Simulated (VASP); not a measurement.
## Gap, carriers and strain in MoS2

Aim: the gap of MoS2, the masses at its band edges and their response to strain. The start is a computed cell from the Materials Project.

Program: VASP 6.6.1. Level of theory: PBEsol; plane waves and PAW (Mo_sv, S), in the first sound run; inputs show where later runs differ. Results are calculated unless marked as measured.

## 1. Set-up

It takes space group P-6m2 (No. 187, hexagonal). Conventional cell: a = 3.184 Å, b = 3.184 Å, c = 17.335 Å, α = 90.00°, β = 90.00°, γ = 120.00°. Mo has 6 S at 2.41 Å nearest. Nearest to S lie 3 Mo at 2.41 Å. Farther neighbours and most contacts between anions are not listed.

As a file:

```
Mo S
1.0
     3.18413    0.00000    0.00000
    -1.59206    2.75753    0.00000
     0.00000    0.00000   17.33460
Mo S
1 2
Cartesian
  0.0000 0.0000 0.0000
  0.0000 1.8384 1.5513
  0.0000 1.8384 15.7833
```

## 2. Relaxation of the atoms

The cell is kept as given; the atoms are relaxed first, so that no residual force shifts the band edges.

Input file INCAR:

```
SYSTEM = MoS2
PREC = Accurate
ENCUT = 400
EDIFF = 1E-06
NELM = 100
ISMEAR = 0
SIGMA = 0.02
LREAL = .FALSE.
ALGO = Normal
GGA = PS
NBANDS = 19
LASPH = .TRUE.
LORBIT = 11
LWAVE = .FALSE.
LCHARG = .FALSE.
KPAR = 4
IBRION = 2
NSW = 40
ISIF = 2
EDIFFG = -0.005
```

Input file POSCAR:

```
MoS2
1.0
    3.1841259980      0.0000000000      0.0000000000
   -1.5920629990      2.7575340030      0.0000000000
    0.0000000000      0.0000000000     17.3346000000
Mo S
1 2
Direct
    0.0000000000      0.0000000000      0.0000000000
    0.3333333330      0.6666666670      0.0894930000
    0.3333333330      0.6666666670      0.9105070000
```

Input file KPOINTS:

```
Automatic mesh
0
Gamma
10 10 2
0 0 0
```

PAW data sets: Mo_sv and S (PBE family, release 64).

Started as:

```console
$ mpirun -np 4 vasp_std
```

Output:

```text
[banner, memory and clock lines left out]
running    4 mpi-ranks, on    1 nodes
 distrk:  each k-point on    1 cores,    4 groups
 distr:  one band on    1 cores,    1 groups

 POSCAR found type information on POSCAR MoS
 POSCAR found :  2 types and       3 ions
|                                                                             |
|               ----> ADVICE to this user running VASP <----                  |
|                                                                             |
|     You enforced a specific xc type in the INCAR file but a different       |
|     [... a line on the potential file left out ...]
|     I HOPE YOU KNOW WHAT YOU ARE DOING!                                     |
|                                                                             |

 LDA part: xc-table for (Slater+PW92), standard interpolation
 POSCAR, INCAR and KPOINTS ok, starting setup
 FFT: planning ... GRIDC
 FFT: planning ... GRID_SOFT
 FFT: planning ... GRID
 WAVECAR not read
 entering main loop
       N       E                     dE             d eps       ncg     rms          rms(c)
DAV:   1     0.128694299547E+03    0.12869E+03   -0.11239E+04  1416   0.941E+02
DAV:   2    -0.168090741457E+02   -0.14550E+03   -0.14264E+03  1459   0.235E+02
DAV:   3    -0.247988630100E+02   -0.79898E+01   -0.79341E+01  1388   0.491E+01
DAV:   4    -0.249271228463E+02   -0.12826E+00   -0.12812E+00  1401   0.664E+00
DAV:   5    -0.249297360467E+02   -0.26132E-02   -0.26130E-02  1386   0.906E-01    0.247E+01
DAV:   6    -0.238055295858E+02    0.11242E+01   -0.11153E+01  1156   0.205E+01    0.870E+00
DAV:   7    -0.236072032806E+02    0.19833E+00   -0.52264E+00  1163   0.131E+01    0.590E+00
DAV:   8    -0.234085565928E+02    0.19865E+00   -0.10013E+00  1235   0.614E+00    0.156E+00
DAV:   9    -0.234088803521E+02   -0.32376E-03   -0.40466E-02  1332   0.120E+00    0.810E-01
DAV:  10    -0.234053119902E+02    0.35684E-02   -0.19504E-02  1181   0.911E-01    0.143E-01
DAV:  11    -0.234050431211E+02    0.26887E-03   -0.75959E-04  1243   0.191E-01    0.522E-02
DAV:  12    -0.234049186082E+02    0.12451E-03   -0.28756E-04  1370   0.923E-02    0.282E-02
DAV:  13    -0.234048414816E+02    0.77127E-04   -0.20461E-04  1388   0.610E-02    0.598E-02
DAV:  14    -0.234049383514E+02   -0.96870E-04   -0.91406E-05  1381   0.488E-02    0.151E-02
DAV:  15    -0.234049803527E+02   -0.42001E-04   -0.10707E-05  1283   0.179E-02    0.746E-03
DAV:  16    -0.234050183889E+02   -0.38036E-04   -0.23076E-05  1307   0.187E-02    0.555E-03
DAV:  17    -0.234050403588E+02   -0.21970E-04   -0.70893E-07  1111   0.489E-03    0.383E-03
DAV:  18    -0.234051038248E+02   -0.63466E-04   -0.39638E-06  1097   0.861E-03    0.434E-03
DAV:  19    -0.234051155920E+02   -0.11767E-04   -0.56650E-07  1051   0.394E-03    0.168E-03
DAV:  20    -0.234051271451E+02   -0.11553E-04   -0.89065E-07  1019   0.292E-03    0.693E-04
DAV:  21    -0.234051288176E+02   -0.16725E-05   -0.88493E-08   921   0.895E-04    0.434E-04
DAV:  22    -0.234051292958E+02   -0.47828E-06   -0.16318E-08   718   0.395E-04
   1 F= -.23405129E+02 E0= -.23405129E+02  d E =-.234051E+02
 curvature:   0.00 expect dE= 0.000E+00 dE for cont linesearch  0.000E+00
 trial: gam= 0.00000 g(F)=  0.199E-02 g(S)=  0.000E+00 ort = 0.000E+00 (trialstep = 0.100E+01)
 search vector abs. value=  0.199E-02
 bond charge predicted
       N       E                     dE             d eps       ncg     rms          rms(c)
DAV:   1    -0.234058595891E+02   -0.73077E-03   -0.10167E-01  1070   0.145E+00    0.329E-01
DAV:   2    -0.234062202290E+02   -0.36064E-03   -0.47777E-03  1241   0.369E-01    0.161E-01
DAV:   3    -0.234062133288E+02    0.69002E-05   -0.12032E-04  1299   0.720E-02    0.882E-02
DAV:   4    -0.234062165353E+02   -0.32066E-05   -0.91779E-05  1160   0.519E-02    0.273E-02
DAV:   5    -0.234062102766E+02    0.62588E-05   -0.38910E-05  1163   0.358E-02    0.778E-03
DAV:   6    -0.234062097560E+02    0.52058E-06   -0.18697E-06   927   0.883E-03
   2 F= -.23406210E+02 E0= -.23406210E+02  d E =-.108046E-02
 trial-energy change:   -0.001080  1 .order   -0.001072   -0.001986   -0.000157
 step:   1.0830(harm=  1.0856)  dis= 0.00750  next Energy=   -23.406216 (dE=-0.109E-02)
 bond charge predicted
       N       E                     dE             d eps       ncg     rms          rms(c)
DAV:   1    -0.234062139650E+02   -0.36885E-05   -0.71871E-04  1097   0.122E-01    0.280E-02
DAV:   2    -0.234062168678E+02   -0.29028E-05   -0.35324E-05  1244   0.313E-02    0.132E-02
DAV:   3    -0.234062168827E+02   -0.14855E-07   -0.73699E-07   776   0.594E-03
   3 F= -.23406217E+02 E0= -.23406217E+02  d E =-.108759E-02
 curvature:  -0.54 expect dE=-0.311E-08 dE for cont linesearch -0.311E-08
 trial: gam=-0.00170 g(F)=  0.573E-08 g(S)=  0.000E+00 ort = 0.337E-05 (trialstep = 0.102E+01)
 search vector abs. value=  0.100E-09
 reached required accuracy - stopping structural energy minimisation
```

Elapsed: 38 s, on 4 MPI ranks of AMD EPYC 7R43, shared host; peak memory 1 GiB.

The logs omit lines about the potential files and the build; timing stands in the text.

Parts of OUTCAR (step 2):

```text
ion  position               nearest neighbor table
   1  0.000  0.000  0.000-   2 2.41   3 2.41   2 2.41   3 2.41   2 2.41   3 2.41
   2  0.333  0.667  0.089-   1 2.41   1 2.41   1 2.41
   3  0.333  0.667  0.911-   1 2.41   1 2.41   1 2.41

  LATTYP: Found a hexagonal cell.
 ALAT       =     3.1841259980
 C/A-ratio  =     5.4440684856

 Subroutine GETGRP returns: Found 12 space group operations
 (whereof 12 operations were pure point group operations)

The static configuration has the point symmetry D_3h.

 Found     28 irreducible k-points:

   k-points           NKPTS =     28   k-points in BZ     NKDIM =     28   number of bands    NBANDS=     19

   dimension x,y,z NGX =    24 NGY =   24 NGZ =  120
   dimension x,y,z NGXF=    48 NGYF=   48 NGZF=  240

   ENCUT  =  400.0 eV  29.40 Ry    5.42 a.u.   5.19  5.19 28.27*2*pi/ulx,y,z

   NELECT =      26.0000    total number of electrons

 k-points in reciprocal lattice and weights: Automatic mesh
   0.00000000  0.00000000  0.00000000       0.005
   0.10000000  0.00000000  0.00000000       0.030
   0.20000000  0.00000000  0.00000000       0.030
   0.30000000  0.00000000  0.00000000       0.030
   0.40000000  0.00000000  0.00000000       0.030
   0.50000000 -0.00000000  0.00000000       0.015
   0.10000000  0.10000000  0.00000000       0.030
   0.20000000  0.10000000  0.00000000       0.060
   0.30000000  0.10000000  0.00000000       0.060
[...]
0.40000000  0.20000000  0.50000000       0.030
   0.30000000  0.30000000  0.50000000       0.030

 average (electrostatic) potential at core
       1 -82.8015       2 -92.7308       3 -92.7308

 E-fermi :  -1.3222

 k-point     1 :       0.0000    0.0000    0.0000
  band No.  band energies     occupation
    ...
      9      -4.2028      2.00000
     10      -3.2004      2.00000
     11      -3.0623      2.00000
     12      -3.0623      2.00000
     13      -1.4238      2.00000
     14       1.2883      0.00000
     15       1.2883      0.00000
     16       1.5987      0.00000
     17       1.5987      0.00000
     18       3.9834      0.00000
    ...

 k-point     2 :       0.1000    0.0000    0.0000
  band No.  band energies     occupation
    ...
      9      -4.0471      2.00000
     10      -3.8966      2.00000
     11      -3.2919      2.00000
     12      -2.5925      2.00000
     13      -1.5137      2.00000
     14       1.1164      0.00000
     15       1.2240      0.00000
     16       1.4297      0.00000
     17       1.5482      0.00000
     18       4.2443      0.00000
    ...

 k-point     3 :       0.2000    0.0000    0.0000
  band No.  band energies     occupation
    ...
      9      -4.6977      2.00000
     10      -3.7882      2.00000
     11      -3.6266      2.00000
     12      -2.5975      2.00000
     13      -1.9121      2.00000
     14       0.7888      0.00000
     15       1.0739      0.00000
     16       1.1946      0.00000
     17       2.0908      0.00000
     18       4.8123      0.00000
    ...

  Total       -1.3445468     -1.3445468     -0.1146323      0.0000000      0.0000000      0.0000000
  in kB      -14.1534255    -14.1534255     -1.2066815      0.0000000      0.0000000      0.0000000
  external PRESSURE =      -9.8378441 kB  Pullay stress =       0.0000000 kB

  energy-cutoff  :      400.00
  volume of cell :      152.20
      direct lattice vectors                 reciprocal lattice vectors
     3.184125998  0.000000000  0.000000000     0.314057924  0.181321427  0.000000000
    -1.592062999  2.757534003  0.000000000     0.000000000  0.362642854  0.000000000
     0.000000000  0.000000000 17.334600000     0.000000000  0.000000000  0.057688092

 POSITION                                       TOTAL-FORCE (eV/Angst)
 -----------------------------------------------------------------------------------
      0.00000      0.00000      0.00000         0.000000      0.000000      0.000000
     -0.00000      1.83836      1.54383        -0.000000      0.000000     -0.000244
     -0.00000      1.83836     15.79077        -0.000000     -0.000000      0.000244
 -----------------------------------------------------------------------------------
    total drift:                                0.000002     -0.000001     -0.000000

  FREE ENERGIE OF THE ION-ELECTRON SYSTEM (eV)
  ---------------------------------------------------
  free  energy   TOTEN  =       -23.4062168827 eV

  energy  without entropy=      -23.4062168827  energy(sigma->0) =      -23.40621688

 reached required accuracy - stopping structural energy minimisation

 total charge
# of ion       s       p       d       tot
------------------------------------------
    1        2.295   6.224   3.963  12.482
    2        1.356   2.324   0.000   3.680
    3        1.356   2.324   0.000   3.680
--------------------------------------------------
tot          5.008  10.871   3.963  19.841

[... 3 further parts left out ...]
```

CONTCAR:

```
MoS2
   1.00000000000000
     3.1841259979999998    0.0000000000000000    0.0000000000000000
    -1.5920629989999999    2.7575340030000000    0.0000000000000000
     0.0000000000000000    0.0000000000000000   17.3345999999999982
  Mo              S
     1     2
Direct
     0.0000000000000000    0.0000000000000000    0.0000000000000000
     0.3333333329999988    0.6666666670000012    0.0890605251115545
     0.3333333329999988    0.6666666670000012    0.9109394748884455
```

The gap is read on the k-mesh alone, so it is an upper bound where the band edges lie off the mesh. The PAW data sets were made with PBE, which is usual practice but a small mismatch for other functionals. The run keeps the 12 symmetry operations of its start, so it cannot find a distortion of lower symmetry.

Relaxation path:

| step | energy less that of the first step (eV) | largest force (eV/Å) |
| --- | --- | --- |
| 1 | 0.0000 | 0.1435 |
| 2 | -0.0011 | 0.0113 |
| 3 | -0.0011 | 0.0002 |

The relaxed structure:

```
Mo S
1.0
     3.18413    0.00000    0.00000
    -1.59206    2.75753    0.00000
     0.00000    0.00000   17.33460
Mo S
1 2
Direct
  0.00000 0.00000 0.00000
  0.33333 0.66667 0.08906
  0.33333 0.66667 0.91094
```

This step gave:

* SCF cycles: 31
* electrons: 26
* bands: 19
* irreducible k-points: 28
* symmetry operations: 12
* free energy (TOTEN): -23.41 eV
* Fermi energy: -1.322 eV
* pressure: -0.9838 GPa
* metallic: no
* valence top at k: 0, 0, 0
* conduction bottom at k: 0.3, 0.3, 0
* least direct gap at k: 0.3, 0.3, 0
* gap on the k-mesh: 1.697 eV
* least direct gap on the k-mesh: 1.925 eV

The relaxation ends 0.4 meV an atom lower, with a largest force of 2.4e-4 eV/Å.

[end of part 1 of 11]

[Lines on the potential files, build, host, timing and source positions are cut from VASP's logs without a mark.]

[Logs are printed without paths, hosts, clocks, repeated set-up lines and the standing remarks that a program may print on its own settings, such as how far it seeks lower states.]

[Hosts, paths, dates, database ids (printed as entryN), source tags and the programs' standing remarks are cut or masked in the printed files.]

[In band tables of VASP the shares of atoms and orbitals are scaled to a sum of 1 inside the atoms' spheres.]
